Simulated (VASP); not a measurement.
# K2S2O7 (C2/c) in VASP: electric field gradients with r2SCAN

Aim: the electric field gradients of K2S2O7 with r2SCAN.

Everything below comes from runs of VASP 6.6.1. Logs are shortened: lines on timing, memory, paths and dates and some standing lists are left out, and cuts for length are marked.

**1. The cell of the first run**

The structure is monoclinic, space group C2/c (No. 15). The conventional cell has a = 12.248 Å, b = 7.272 Å, c = 7.262 Å, α = 90.00°, β = 93.92°, γ = 90.00°. Within 4.6 Å of K (site symmetry 1) lie 17 O at 2.71 to 4.58 Å and 7 S at 3.44 to 4.28 Å and 4 K at 3.49 to 4.21 Å. S (site symmetry 1) has 4 O at 1.44 to 1.65 Å within 1.9 Å. Within 1.9 Å of O (site symmetry 1) lie 1 S at 1.44 Å. O (site symmetry 1) has 1 S at 1.45 Å within 1.9 Å. Within 1.9 Å of O (site symmetry 1) lie 1 S at 1.45 Å. Within 2.2 Å of O (site symmetry 2) lie 2 S at 1.65 Å.

**2. Electric field gradients, r2SCAN**

Contents of POSCAR:

```
K2S2O7
1.0
    6.1240817686     -3.6361701700      0.0000000000
    6.1240817686      3.6361701700      0.0000000000
   -0.4963660391      0.0000000000      7.2452284195
K S O
4 4 14
Direct
    0.2060780300      0.5001253800      0.1418919200
    0.5001253800      0.2060780300      0.6418919200
    0.4998746200      0.7939219700      0.3581080800
    0.7939219700      0.4998746200      0.8581080800
    0.0765712200      0.7171078000      0.6378698000
    0.2828922000      0.9234287800      0.8621302000
    0.9234287800      0.2828922000      0.3621302000
    0.7171078000      0.0765712200      0.1378698000
    0.1943808900      0.1431926300      0.9257456900
    0.8568073700      0.8056191100      0.5742543100
    0.8597759500      0.4457938500      0.2266995800
    0.5542061500      0.1402240500      0.2733004200
    0.8056191100      0.8568073700      0.0742543100
    0.6552171900      0.2302467100      0.9946348500
    0.9257888500      0.0742111500      0.2500000000
    0.7697532900      0.3447828100      0.5053651500
    0.3447828100      0.7697532900      0.0053651500
    0.4457938500      0.8597759500      0.7266995800
    0.1402240500      0.5542061500      0.7733004200
    0.0742111500      0.9257888500      0.7500000000
    0.2302467100      0.6552171900      0.4946348500
    0.1431926300      0.1943808900      0.4257456900
```

Contents of INCAR.step1:

```
ALGO = Normal ; EDIFF = 1E-4
ENCUT = 520 ; GGA = PE
ISMEAR = -1 ; LASPH = True
LCHARG = False ; LREAL = Auto
LWAVE = True ; NBANDS = 89
NELM = 100 ; PREC = Accurate
SIGMA = 0.02
```

Contents of INCAR.step2:

```
ALGO = Normal ; EDIFF = 1E-8
ENCUT = 520 ; ISIF = 2
ISMEAR = -1 ; ISTART = 1
LASPH = True ; LCHARG = False
LEFG = True ; LMIXTAU = True
LREAL = Auto ; LWAVE = False
METAGGA = R2SCAN ; NBANDS = 89
NELM = 100 ; PREC = Accurate
SIGMA = 0.02
```

Contents of KPOINTS:

```
k-points
0
Gamma
  4 4 3
```

Potentials or basis: VASP PAW PBE potentials, release 64 (K_sv, S, O).

Run with:

```sh
$ cat potpaw_PBE.64/K_sv/POTCAR potpaw_PBE.64/S/POTCAR potpaw_PBE.64/O/POTCAR > POTCAR
$ cp INCAR.step1 INCAR
$ mpirun -np 1 vasp_std > vasp.out
$ cp INCAR.step2 INCAR
$ mpirun -np 1 vasp_std > vasp.out
```

OUTCAR:

```text
EDIFF = 1E-8
   ENCUT = 520
   ISIF = 2
   ISMEAR = -1
   ISTART = 1
   LASPH = True
   LREAL = Auto
   METAGGA = R2SCAN
   NELM = 100
   PREC = Accurate

 ion  position               nearest neighbor table
   1  0.206  0.500  0.142-  19 2.71  12 2.75  21 2.76  11 2.78  17 2.79  13 2.81   4 3.49
   2  0.500  0.206  0.642-  12 2.71  19 2.75  14 2.76  18 2.78  16 2.79  10 2.81   3 3.49
   3  0.500  0.794  0.358-  18 2.71  11 2.75  17 2.76  12 2.78  21 2.79  22 2.81   2 3.49
   4  0.794  0.500  0.858-  11 2.71  18 2.75  16 2.76  19 2.78  14 2.79   9 2.81   1 3.49
   5  0.077  0.717  0.638-  10 1.44  21 1.45  19 1.45  20 1.65
   6  0.283  0.923  0.862-   9 1.44  17 1.45  18 1.45  20 1.65
   7  0.923  0.283  0.362-  22 1.44  16 1.45  11 1.45  15 1.65
   8  0.717  0.077  0.138-  13 1.44  14 1.45  12 1.45  15 1.65
   9  0.194  0.143  0.926-   6 1.44   4 2.81
  10  0.857  0.806  0.574-   5 1.44   2 2.81
  11  0.860  0.446  0.227-   7 1.45   4 2.71   3 2.75   1 2.78
  12  0.554  0.140  0.273-   8 1.45   2 2.71   1 2.75   3 2.78
  13  0.806  0.857  0.074-   8 1.44   1 2.81
  14  0.655  0.230  0.995-   8 1.45   2 2.76   4 2.79
  15  0.926  0.074  0.250-   7 1.65   8 1.65
  16  0.770  0.345  0.505-   7 1.45   4 2.76   2 2.79
  17  0.345  0.770  0.005-   6 1.45   3 2.76   1 2.79
  18  0.446  0.860  0.727-   6 1.45   3 2.71   4 2.75   2 2.78
  19  0.140  0.554  0.773-   5 1.45   1 2.71   2 2.75   4 2.78
  20  0.074  0.926  0.750-   5 1.65   6 1.65
  21  0.230  0.655  0.495-   5 1.45   1 2.76   3 2.79
  22  0.143  0.194  0.426-   7 1.44   3 2.81

  LATTYP: Found a base centered monoclinic cell.
 ALAT       =    12.2481635372
 B/A-ratio  =     0.5937494481
 C/A-ratio  =     0.5929224700
 COS(beta)  =    -0.0683491589

  Lattice vectors:

 A1 = (   6.1240817686,  -3.6361701700,   0.0000000000)
 A2 = (   6.1240817686,   3.6361701700,   0.0000000000)
 A3 = (  -0.4963660391,   0.0000000000,   7.2452284195)

Analysis of symmetry for initial positions (statically):
=====================================================================
 Subroutine PRICEL returns:
 Original cell was already a primitive cell.

 Routine SETGRP: Setting up the symmetry group for a
 base centered monoclinic supercell.

 Subroutine GETGRP returns: Found  4 space group operations
 (whereof  2 operations were pure point group operations)
 out of a pool of  4 trial point group operations.

The static configuration has the point symmetry S_2 .
 The point group associated with its full space group is C_2h.

Analysis of symmetry for dynamics (positions and initial velocities):
=====================================================================
 Subroutine PRICEL returns:
 Original cell was already a primitive cell.

 Routine SETGRP: Setting up the symmetry group for a
 base centered monoclinic supercell.

 Subroutine GETGRP returns: Found  4 space group operations
 (whereof  2 operations were pure point group operations)
 out of a pool of  4 trial point group operations.

The dynamic configuration has the point symmetry S_2 .
 The point group associated with its full space group is C_2h.

 Subroutine INISYM returns: Found  4 space group operations
 (whereof  2 operations are pure point group operations),
 and found     1 'primitive' translations

----------------------------------------------------------------------------------------

                                     Primitive cell

  volume of cell :     322.6764

  direct lattice vectors                    reciprocal lattice vectors
     6.124081769 -3.636170170  0.000000000     0.081644893 -0.137507316  0.005593440
     6.124081769  3.636170170  0.000000000     0.081644893  0.137507316  0.005593440
    -0.496366039  0.000000000  7.245228420     0.000000000  0.000000000  0.138021873

  length of vectors
     7.122226549  7.122226549  7.262211378     0.160016990  0.160016990  0.138021873

  position of ions in fractional coordinates (direct lattice)
     0.206078030  0.500125380  0.141891920
     0.500125380  0.206078030  0.641891920
     0.499874620  0.793921970  0.358108080
     0.793921970  0.499874620  0.858108080
     0.076571220  0.717107800  0.637869800
     0.282892200  0.923428780  0.862130200
[... 14 lines left out ...]
     0.230246710  0.655217190  0.494634850
[... 100 lines left out ...]
   PSTRESS=    0.0 pullay stress
   NELECT =     144.0000    total number of electrons
   NUPDOWN=      -1.0000    fix difference up-down
   EMIN   =  10.00;   EMAX   =-10.00  energy-range for DOS
   EFERMI =   0.00;   METHOD = LEGACY
   ISMEAR =    -1;   SIGMA  =   0.02  broadening in eV -4-tet -1-fermi 0-gaus
   EFERMI_NEDOS =   21; number of points for ismear=-14 and -15
   IALGO  =     38    algorithm
   IMIX   =      4    mixing-type and parameters
     AMIX     =   0.40;   BMIX     =  1.00
     AMIX_MAG =   1.60;   BMIX_MAG =  1.00
  volume/ion in A,a.u.               =      14.67        98.98
  Fermi-wavevector in a.u.,A,eV,Ry     =   1.251046  2.364134 21.294694  1.565116
  Thomas-Fermi vector in A             =   2.385012
   LORBIT       =      0    0 simple, 1 ext, 2 COOP (PROOUT), +10 PAW based schemes
   METAGGA = R2SCAN    functional components
   LHFCALC =     F    Hartree Fock is set to
   AEXX    =    0.0000 exact exchange contribution
   IVDW    =     0    specifies the selected vdW correction
   LEPSILON=     F    determine dielectric tensor
   LRPA    =     F    only Hartree local field effects (RPA)
 non-spin polarized calculation
  energy-cutoff  :      520.00
  volume of cell :      322.68
 maximum number of plane-waves:      8723
 NGX is ok and might be reduce to    54
   NGX = 27   NGY = 27   NGZ = 27

 number of electron     144.0000001 magnetization

 Free energy of the ion-electron system (eV)
  ---------------------------------------------------
  ext. energy  EPLUGINS =         0.00000000
  ---------------------------------------------------
  free energy    TOTEN  =      -179.78930942 eV

  energy without entropy =     -179.78930942  energy(sigma->0) =     -179.78930942

 E-fermi :  -0.1033     XC(G=0):  -9.5145

 val. band max:       -0.6296096835   @ k =  -0.2500   0.2500   0.3333
 cond. band min:       5.6987503264   @ k =   0.0000   0.0000   0.0000
 fundamental gap:      6.3283600099
 Fermi energy:        -0.1032762269

 k-point     1 :       0.0000    0.0000    0.0000
  band No.  band energies     occupation
      1     -28.5430      2.00000
      2     -28.5181      2.00000
      3     -28.5021      2.00000
      4     -28.4972      2.00000
      5     -24.9981      2.00000
      6     -24.9459      2.00000
[... 1468 lines left out ...]
     83       9.0663      0.00000
     84       9.1588      0.00000
 [bands above 84 left out]

------------------------ aborting loop because EDIFF is reached ----------------------------------------

  FORCE on cell =-STRESS in cart. coord.  units (eV):
  Direction    XX          YY          ZZ          XY          YZ          ZX
  --------------------------------------------------------------------------------------
  -------------------------------------------------------------------------------------
  Total        0.3394523      0.4852420      0.3141173      0.0000000      0.0000000      0.0375457
  in kB        1.6854743      2.4093603      1.5596790      0.0000000      0.0000000      0.1864246
  external PRESSURE =       1.8848379 kB  Pullay stress =       0.0000000 kB

 VOLUME and BASIS-vectors are now :
 -----------------------------------------------------------------------------
  energy-cutoff  :      520.00
  volume of cell :      322.68
      direct lattice vectors                 reciprocal lattice vectors
     6.124081769 -3.636170170  0.000000000     0.081644893 -0.137507316  0.005593440
     6.124081769  3.636170170  0.000000000     0.081644893  0.137507316  0.005593440
    -0.496366039  0.000000000  7.245228420     0.000000000  0.000000000  0.138021873

 POSITION                                       TOTAL-FORCE (eV/Angst)
 -----------------------------------------------------------------------------------
      4.25442      1.06921      1.02804         0.013966     -0.001608     -0.010398
      4.00623     -1.06921      4.65065         0.013966      0.001608     -0.010398
      7.74556      1.06921      2.59457        -0.013966     -0.001608      0.010398
      7.49738     -1.06921      6.21719        -0.013966      0.001608      0.010398
      4.54394      2.32910      4.62151        -0.007778     -0.003117     -0.006566
      6.95968      2.32910      6.24633         0.007778     -0.003117      0.006566
[... 14 lines left out ...]
      5.17713      1.54526      3.58374         0.011351     -0.028020     -0.011620
      1.85600      0.18613      3.08462         0.012268     -0.024817     -0.005177
 -----------------------------------------------------------------------------------
    total drift:                                0.000000     -0.000000     -0.000000

  FREE ENERGIE OF THE ION-ELECTRON SYSTEM (eV)
  ---------------------------------------------------
  free  energy   TOTEN  =      -179.7893094153 eV

  energy  without entropy=     -179.7893094153  energy(sigma->0) =     -179.78930942

 Electric field gradients (V/A^2)
---------------------------------------------------------------------
 ion       V_xx      V_yy      V_zz      V_xy      V_xz      V_yz
---------------------------------------------------------------------
   1       8.504    -3.689    -4.815    -3.191     7.985     3.712
   2       8.504    -3.689    -4.815     3.191     7.985    -3.712
   3       8.504    -3.689    -4.815     3.191     7.985    -3.712
   4       8.504    -3.689    -4.815    -3.191     7.985     3.712
   5      31.270   -21.967    -9.304    48.385    46.827    30.978
   6      31.270   -21.967    -9.304   -48.385    46.827   -30.978
[... 14 lines left out ...]
  21     -22.021   -12.175    34.195   -40.235   -49.662    85.816
  22       1.551    50.158   -51.709   -73.217    47.625   -41.513
---------------------------------------------------------------------

 Electric field gradients after diagonalization (V/A^2)
 (convention: |V_zz| > |V_xx| > |V_yy|)
----------------------------------------------------------------------
 ion       V_xx      V_yy      V_zz     asymmetry (V_yy - V_xx)/ V_zz
----------------------------------------------------------------------
   1     -11.446    -0.911    12.357       0.853
   2     -11.446    -0.911    12.357       0.853
   3     -11.446    -0.911    12.357       0.853
   4     -11.446    -0.911    12.357       0.853
   5     -51.165   -40.019    91.184       0.122
   6     -51.165   -40.019    91.184       0.122
[... 14 lines left out ...]
  21     -77.976   -49.276   127.253       0.226
  22     -79.667   -44.949   124.616       0.279
----------------------------------------------------------------------

           NMR quadrupolar parameters

 Cq : quadrupolar parameter    Cq=e*Q*V_zz/h
 eta: asymmetry parameters     (V_yy - V_xx)/ V_zz
 Q  : nuclear electric quadrupole moment in mb (millibarn)
----------------------------------------------------------------------
 ion       Cq(MHz)       eta       Q (mb)
----------------------------------------------------------------------
   1       0.030       0.853       1.000
   2       0.030       0.853       1.000
   3       0.030       0.853       1.000
   4       0.030       0.853       1.000
   5       0.220       0.122       1.000
   6       0.220       0.122       1.000
[... 14 lines left out ...]
  21       0.308       0.226       1.000
  22       0.301       0.279       1.000
----------------------------------------------------------------------
```

Run time: 37 min. Hardware: 1 thread of Intel Xeon Platinum 8488C (Sapphire Rapids), shared host; peak memory 0.59 GiB.

What came out:

| Property | Result |
| --- | --- |
| Free energy | -179.7893 eV |
| Pressure | 0.2 GPa |
| Largest force | 0.038 eV/Å |
| Band gap on the k mesh | 6.33 eV (least direct gap 6.37 eV) |
| Largest electric field gradient by atom | K +12.4; S +91.2; O +124.6, +126.4, +127.3, +169.7 (each value once) V/Å² |

Forces on the atoms (eV/Å):
```
K    0.014 -0.002 -0.010
K    0.014  0.002 -0.010
K   -0.014 -0.002  0.010
K   -0.014  0.002  0.010
S   -0.008 -0.003 -0.007
S    0.008 -0.003  0.007
S    0.008  0.003  0.007
S   -0.008  0.003 -0.007
O    0.012  0.025 -0.005
O   -0.012  0.025  0.005
O    0.009  0.016  0.000
O   -0.009  0.016  0.000
O   -0.012 -0.025  0.005
O    0.011  0.028 -0.012
O    0.000 -0.038  0.000
O   -0.011  0.028  0.012
O   -0.011 -0.028  0.012
O    0.009 -0.016  0.000
O   -0.009 -0.016  0.000
O    0.000  0.038  0.000
O    0.011 -0.028 -0.012
O    0.012 -0.025 -0.005
```

Electric field gradients, principal values (V/Å²):
```tsv
atom	least	middle	greatest (by size)
1 K	-0.911	-11.446	12.357
2 K	-0.911	-11.446	12.357
3 K	-0.911	-11.446	12.357
4 K	-0.911	-11.446	12.357
5 S	-40.019	-51.165	91.184
6 S	-40.019	-51.165	91.184
7 S	-40.019	-51.165	91.184
8 S	-40.019	-51.165	91.184
9 O	-44.949	-79.667	124.616
10 O	-44.949	-79.667	124.616
11 O	-50.684	-75.720	126.405
12 O	-50.684	-75.720	126.405
13 O	-44.949	-79.667	124.616
14 O	-49.276	-77.976	127.253
15 O	-17.548	-152.138	169.687
16 O	-49.276	-77.976	127.253
17 O	-49.276	-77.976	127.253
18 O	-50.684	-75.720	126.405
19 O	-50.684	-75.720	126.405
20 O	-17.548	-152.138	169.687
21 O	-49.276	-77.976	127.253
22 O	-44.949	-79.667	124.616
```

Caveat: without QUAD_EFG the Cq values of the log hold for a quadrupole moment of 1 mb, not for the nuclei; the PAW data sets were made with another functional, which shifts forces and pressure a little; an odd mesh through Γ misses points on the zone boundary, where band edges can lie.
